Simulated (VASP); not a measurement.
# Na2Au (I4/mcm) in VASP: single point with PBEsol

Aim: the single point of Na2Au with PBEsol.

Program: VASP 6.6.1. These are calculated values, not measurements. Logs are shortened: lines on timing, memory, paths and dates and some standing lists are left out, and cuts for length are marked.

**1. The cell of the first run**

Symmetry: I4/mcm, No. 140, tetragonal system. Conventional cell: a = 7.562 Å, b = 7.562 Å, c = 5.630 Å, α = 90.00°, β = 90.00°, γ = 90.00°. Within 4.2 Å of Na (site symmetry m2m) lie 4 Au at 3.18 Å and 11 Na at 3.38 to 4.03 Å. Au (site symmetry 422) has 2 Au at 2.82 Å and 8 Na at 3.18 Å within 3.7 Å.

**2. Single point, PBEsol**

The input, INCAR:

```
PREC = Accurate
ENCUT = 520
EDIFF = 1E-6
ISMEAR = 1
SIGMA = 0.1
LREAL = F
LASPH = T
NELM = 60
ALGO = Normal
ISIF = 2
LWAVE = F
LCHARG = F
GGA = PS
NBANDS = 34
```

The input, KPOINTS:

```
regular mesh
0
Gamma
  6 6 6
```

The input, POSCAR:

```
Na2Au
1.0
   -3.7812341520      3.7812341520      2.8151510027
    3.7812341520     -3.7812341520      2.8151510027
    3.7812341520      3.7812341520     -2.8151510027
Na Au
4 2
Direct
    0.6580000000      0.1580000000      0.8160000000
    0.1580000000      0.3420000000      0.5000000000
    0.3420000000      0.8420000000      0.1840000000
    0.8420000000      0.6580000000      0.5000000000
    0.2500000000      0.2500000000      0.0000000000
    0.7500000000      0.7500000000      0.0000000000
```

Potentials or basis: VASP PAW PBE potentials, release 64 (Na_pv, Au).

The run is started by

```
> cat potpaw_PBE.64/Na_pv/POTCAR potpaw_PBE.64/Au/POTCAR > POTCAR
> mpirun -np 1 vasp_std > vasp.out
```

OUTCAR:

```text
PREC = Accurate
   ENCUT = 520
   EDIFF = 1E-6
   ISMEAR = 1
   LREAL = F
   LASPH = T
   NELM = 60
   ISIF = 2
   GGA = PS

 ion  position               nearest neighbor table
   1  0.658  0.158  0.816-   5 3.18   6 3.18   5 3.18   6 3.18
   2  0.158  0.342  0.500-   6 3.18   5 3.18   5 3.18   6 3.18
   3  0.342  0.842  0.184-   5 3.18   6 3.18   5 3.18   6 3.18
   4  0.842  0.658  0.500-   5 3.18   6 3.18   6 3.18   5 3.18
   5  0.250  0.250  0.000-   6 2.82   6 2.82   1 3.18   2 3.18   3 3.18   4 3.18   2 3.18   4 3.18
                             1 3.18   3 3.18
   6  0.750  0.750  0.000-   5 2.82   5 2.82   1 3.18   3 3.18   4 3.18   3 3.18   4 3.18   1 3.18
                             2 3.18   2 3.18

  LATTYP: Found a body centered tetragonal cell.
 ALAT       =     7.5624683040
 C/A-ratio  =     0.7445058649

  Lattice vectors:

 A1 = (  -3.7812341520,   3.7812341520,   2.8151510027)
 A2 = (   3.7812341520,  -3.7812341520,   2.8151510027)
 A3 = (   3.7812341520,   3.7812341520,  -2.8151510027)

Analysis of symmetry for initial positions (statically):
=====================================================================
 Subroutine PRICEL returns:
 Original cell was already a primitive cell.

 Routine SETGRP: Setting up the symmetry group for a
 body centered tetragonal supercell.

 Subroutine GETGRP returns: Found 16 space group operations
 (whereof  8 operations were pure point group operations)
 out of a pool of 16 trial point group operations.

The static configuration has the point symmetry C_4h.
 The point group associated with its full space group is D_4h.

Analysis of symmetry for dynamics (positions and initial velocities):
=====================================================================
 Subroutine PRICEL returns:
 Original cell was already a primitive cell.

 Routine SETGRP: Setting up the symmetry group for a
 body centered tetragonal supercell.

 Subroutine GETGRP returns: Found 16 space group operations
 (whereof  8 operations were pure point group operations)
 out of a pool of 16 trial point group operations.

The dynamic configuration has the point symmetry C_4h.
 The point group associated with its full space group is D_4h.

 Subroutine INISYM returns: Found 16 space group operations
 (whereof  8 operations are pure point group operations),
 and found     1 'primitive' translations

----------------------------------------------------------------------------------------

                                     Primitive cell

  volume of cell :     161.0011

  direct lattice vectors                    reciprocal lattice vectors
    -3.781234152  3.781234152  2.815151003     0.000000000  0.132231959  0.177610366
     3.781234152 -3.781234152  2.815151003     0.132231959  0.000000000  0.177610366
     3.781234152  3.781234152 -2.815151003     0.132231959  0.132231959  0.000000000

  length of vectors
     6.043222534  6.043222534  6.043222534     0.221428844  0.221428844  0.187004230

  position of ions in fractional coordinates (direct lattice)
     0.658000000  0.158000000  0.816000000
     0.158000000  0.342000000  0.500000000
     0.342000000  0.842000000  0.184000000
     0.842000000  0.658000000  0.500000000
     0.250000000  0.250000000  0.000000000
     0.750000000  0.750000000  0.000000000

  ion indices of the primitive-cell ions
   primitive index   ion index
                 1           1
                 2           2
                 3           3
                 4           4
                 5           5
                 6           6

----------------------------------------------------------------------------------------

 KPOINTS: regular mesh

Automatic generation of k-mesh.
 Grid dimensions read from file:
 generate k-points for:    6    6    6

 Generating k-lattice:

  Cartesian coordinates                     Fractional coordinates (reciprocal lattice)
     0.000000000  0.022038660  0.029601728     0.166666667  0.000000000 -0.000000000
     0.022038660  0.000000000  0.029601728     0.000000000  0.166666667 -0.000000000
     0.022038660  0.022038660  0.000000000     0.000000000  0.000000000  0.166666667

  Length of vectors
     0.036904807  0.036904807  0.031167372

  Shift w.r.t. Gamma in fractional coordinates (k-lattice)
     0.000000000  0.000000000  0.000000000

 Subroutine IBZKPT returns following result:
 ===========================================

 Found     30 irreducible k-points:

 Following reciprocal coordinates:
            Coordinates               Weight
  0.000000  0.000000  0.000000      1.000000
  0.166667  0.000000 -0.000000      8.000000
  0.333333 -0.000000  0.000000      8.000000
  0.500000  0.000000 -0.000000      4.000000
  0.166667  0.166667 -0.000000      8.000000
  0.333333  0.166667  0.000000     16.000000
[... 16 lines left out ...]
 -0.333333 -0.333333  0.166667      8.000000
 -0.166667 -0.333333  0.166667      8.000000
 [... further k-points ...]
   k-points           NKPTS =     30   k-points in BZ     NKDIM =     30   number of bands    NBANDS=     34
   number of dos      NEDOS =    301   number of ions     NIONS =      6
   total plane-waves  NPLWV = 110592
   dimension x,y,z NGX =    48 NGY =   48 NGZ =   48
   dimension x,y,z NGXF=    96 NGYF=   96 NGZF=   96
   ions per type =               4   2
   NGX,Y,Z   is equivalent  to a cutoff of  13.20, 13.20, 13.20 a.u.
   NGXF,Y,Z  is equivalent  to a cutoff of  26.41, 26.41, 26.41 a.u.
 SYSTEM =  unknown system
   PREC   = accura    normal or accurate (medium, high low for compatibility)
   ISTART =      0    job   : 0-new  1-cont  2-samecut
   ICHARG =      2    charge: 1-file 2-atom 10-const
   ISPIN  =      1    spin polarized calculation?
   LNONCOLLINEAR =      F non collinear calculations
   LSORBIT =      F    spin-orbit coupling
   LASPH  =      T    aspherical Exc in radial PAW
   ENCUT  =  520.0 eV  38.22 Ry    6.18 a.u.  11.24 11.24 11.24*2*pi/ulx,y,z
   NELM   =     60;   NELMIN=  2; NELMDL= -5     # of ELM steps
   EDIFF  = 0.1E-05   stopping-criterion for ELM
   LREAL  =      F    real-space projection
   EDIFFG = 0.1E-04   stopping-criterion for IOM
   NSW    =      0    number of steps for IOM
   IBRION =     -1    ionic relax: 0-MD 1-quasi-New 2-CG
   NFREE  =      0    steps in history (QN), initial steepest desc. (CG)
   ISIF   =      2    stress and relaxation
   ISYM   =      2    0-nonsym 1-usesym 2-fastsym
   POTIM  = 0.5000    time-step for ionic-motion
   TEBEG  =    0.0;   TEEND  =   0.0 temperature during run
   PSTRESS=    0.0 pullay stress
   NELECT =      50.0000    total number of electrons
   NUPDOWN=      -1.0000    fix difference up-down
   EMIN   =  10.00;   EMAX   =-10.00  energy-range for DOS
   EFERMI =   0.00;   METHOD = LEGACY
   ISMEAR =     1;   SIGMA  =   0.10  broadening in eV -4-tet -1-fermi 0-gaus
   EFERMI_NEDOS =   21; number of points for ismear=-14 and -15
   IALGO  =     38    algorithm
   IMIX   =      4    mixing-type and parameters
     AMIX     =   0.40;   BMIX     =  1.00
     AMIX_MAG =   1.60;   BMIX_MAG =  1.00
  volume/ion in A,a.u.               =      26.83       181.08
  Fermi-wavevector in a.u.,A,eV,Ry     =   1.108635  2.095016 16.722532  1.229071
  Thomas-Fermi vector in A             =   2.245165
   LORBIT       =      0    0 simple, 1 ext, 2 COOP (PROOUT), +10 PAW based schemes
   GGA     = PS    functional components
   LHFCALC =     F    Hartree Fock is set to
   AEXX    =    0.0000 exact exchange contribution
   IVDW    =     0    specifies the selected vdW correction
   LEPSILON=     F    determine dielectric tensor
   LRPA    =     F    only Hartree local field effects (RPA)
 non-spin polarized calculation
 Methfessel and Paxton  Order N= 1 SIGMA  =   0.10
  energy-cutoff  :      520.00
  volume of cell :      161.00
 maximum number of plane-waves:      4358
 NGX is ok and might be reduce to    48
   NGX = 23   NGY = 23   NGZ = 23

 number of electron      49.9999985 magnetization

 Free energy of the ion-electron system (eV)
  ---------------------------------------------------
  ext. energy  EPLUGINS =         0.00000000
  ---------------------------------------------------
  free energy    TOTEN  =       -14.59279283 eV

  energy without entropy =      -14.59274913  energy(sigma->0) =      -14.59277826

 E-fermi :   2.2217     XC(G=0):  -8.2221

 val. band max:        2.1958751290   @ k =   0.1667   0.0000  -0.0000
 cond. band min:       2.3004064348   @ k =  -0.1667   0.1667   0.1667
 fundamental gap:      0.1045313058
 Fermi energy:         2.2217008249

 k-point     1 :       0.0000    0.0000    0.0000
  band No.  band energies     occupation
      1     -22.1929      2.00000
      2     -22.1897      2.00000
      3     -22.1748      2.00000
      4     -22.1748      2.00000
      5     -22.1609      2.00000
      6     -22.1542      2.00000
[... 26 lines left out ...]
     33       7.1389      0.00000
     34       7.2657      0.00000

 k-point     2 :       0.1667    0.0000   -0.0000
  band No.  band energies     occupation
      1     -22.1920      2.00000
      2     -22.1918      2.00000
      3     -22.1763      2.00000
      4     -22.1742      2.00000
      5     -22.1568      2.00000
      6     -22.1537      2.00000
[... 26 lines left out ...]
     33       7.2228      0.00000
     34       7.7492      0.00000

 k-point     3 :       0.3333   -0.0000    0.0000
  band No.  band energies     occupation
      1     -22.1943      2.00000
      2     -22.1916      2.00000
      3     -22.1761      2.00000
      4     -22.1703      2.00000
      5     -22.1563      2.00000
      6     -22.1531      2.00000
[... 26 lines left out ...]
     33       8.0001      0.00000
     34       9.1356      0.00000
[... 704 lines left out ...]
 k-point    23 :      -0.3333   -0.3333    0.1667
  band No.  band energies     occupation
      1     -22.1973      2.00000
      2     -22.1812      2.00000
      3     -22.1786      2.00000
      4     -22.1691      2.00000
      5     -22.1630      2.00000
      6     -22.1565      2.00000
[... 26 lines left out ...]
     33       9.0546      0.00000
     34       9.0838      0.00000

 k-point    24 :      -0.1667   -0.3333    0.1667
  band No.  band energies     occupation
      1     -22.1994      2.00000
      2     -22.1847      2.00000
      3     -22.1724      2.00000
      4     -22.1718      2.00000
      5     -22.1632      2.00000
      6     -22.1525      2.00000
[... 26 lines left out ...]
     33       9.0804      0.00000
     34       9.5980      0.00000

 [... further k-points ...]
[... 5 lines left out ...]
  --------------------------------------------------------------------------------------
  -------------------------------------------------------------------------------------
  Total       -2.0883539     -2.0883539     -2.9973930      0.0000000      0.0000000     -0.0000000
  in kB      -20.7819283    -20.7819283    -29.8280901      0.0000000      0.0000000     -0.0000000
  external PRESSURE =     -23.7973156 kB  Pullay stress =       0.0000000 kB

 VOLUME and BASIS-vectors are now :
 -----------------------------------------------------------------------------
  energy-cutoff  :      520.00
  volume of cell :      161.00
      direct lattice vectors                 reciprocal lattice vectors
    -3.781234152  3.781234152  2.815151003     0.000000000  0.132231959  0.177610366
     3.781234152 -3.781234152  2.815151003     0.132231959  0.000000000  0.177610366
     3.781234152  3.781234152 -2.815151003     0.132231959  0.132231959  0.000000000

 POSITION                                       TOTAL-FORCE (eV/Angst)
 -----------------------------------------------------------------------------------
      1.19487      4.97610      0.00000         0.229434      0.229434     -0.000000
      2.58636      1.19487      0.00000        -0.229434      0.229434      0.000000
      2.58636     -1.19487      2.81515        -0.229434     -0.229434      0.000000
      1.19487      2.58636      2.81515         0.229434     -0.229434      0.000000
      0.00000      0.00000      1.40758         0.000000     -0.000000      0.000000
      0.00000      0.00000      4.22273         0.000000     -0.000000      0.000000
 -----------------------------------------------------------------------------------
    total drift:                                0.000000      0.000000     -0.000000

  FREE ENERGIE OF THE ION-ELECTRON SYSTEM (eV)
  ---------------------------------------------------
  free  energy   TOTEN  =       -14.5927928275 eV

  energy  without entropy=      -14.5927491263  energy(sigma->0) =      -14.59277826
```

It used 390 s of CPU time on 1 thread of AMD EPYC 7R13 Processor (Zen 3) (shared host).

What came out:

```yaml
Free_energy: -14.5928 eV
Pressure: -2.4 GPa
Largest_force: 0.324 eV/Å
Band_gap_on_the_k_mesh: zero (band 25 reaches 3.36 eV, above the bottom of band 26 at 1.37 eV)
```

Forces in eV/Å, atoms in the order of the input:
```
Na   0.229  0.229  0.000
Na  -0.229  0.229  0.000
Na  -0.229 -0.229  0.000
Na   0.229 -0.229  0.000
Au   0.000  0.000  0.000
Au   0.000  0.000  0.000
```

Levels at points of the mesh, in eV from the Fermi level:
```tsv
k point	band 22	band 23	band 24	band 25	band 26	band 27	band 28	band 29
(0.00, 0.00, 0.00)	-2.61	-2.61	0.43	0.82	0.82	1.54	2.13	2.87
(0.50, 0.00, 0.00)	-3.65	-3.56	-3.56	0.10	0.10	1.10	1.10	3.39
(0.50, 0.50, 0.00)	-2.61	-2.61	-2.34	1.06	1.51	1.67	1.86	2.44
(0.50, 0.50, 0.50)	-2.61	-2.61	-1.21	-1.21	-0.27	0.44	1.08	4.86
```

Caveat: the PAW data sets were made with another functional, which shifts forces and pressure a little; spin-orbit coupling is left out, which moves the levels of the heavy elements.
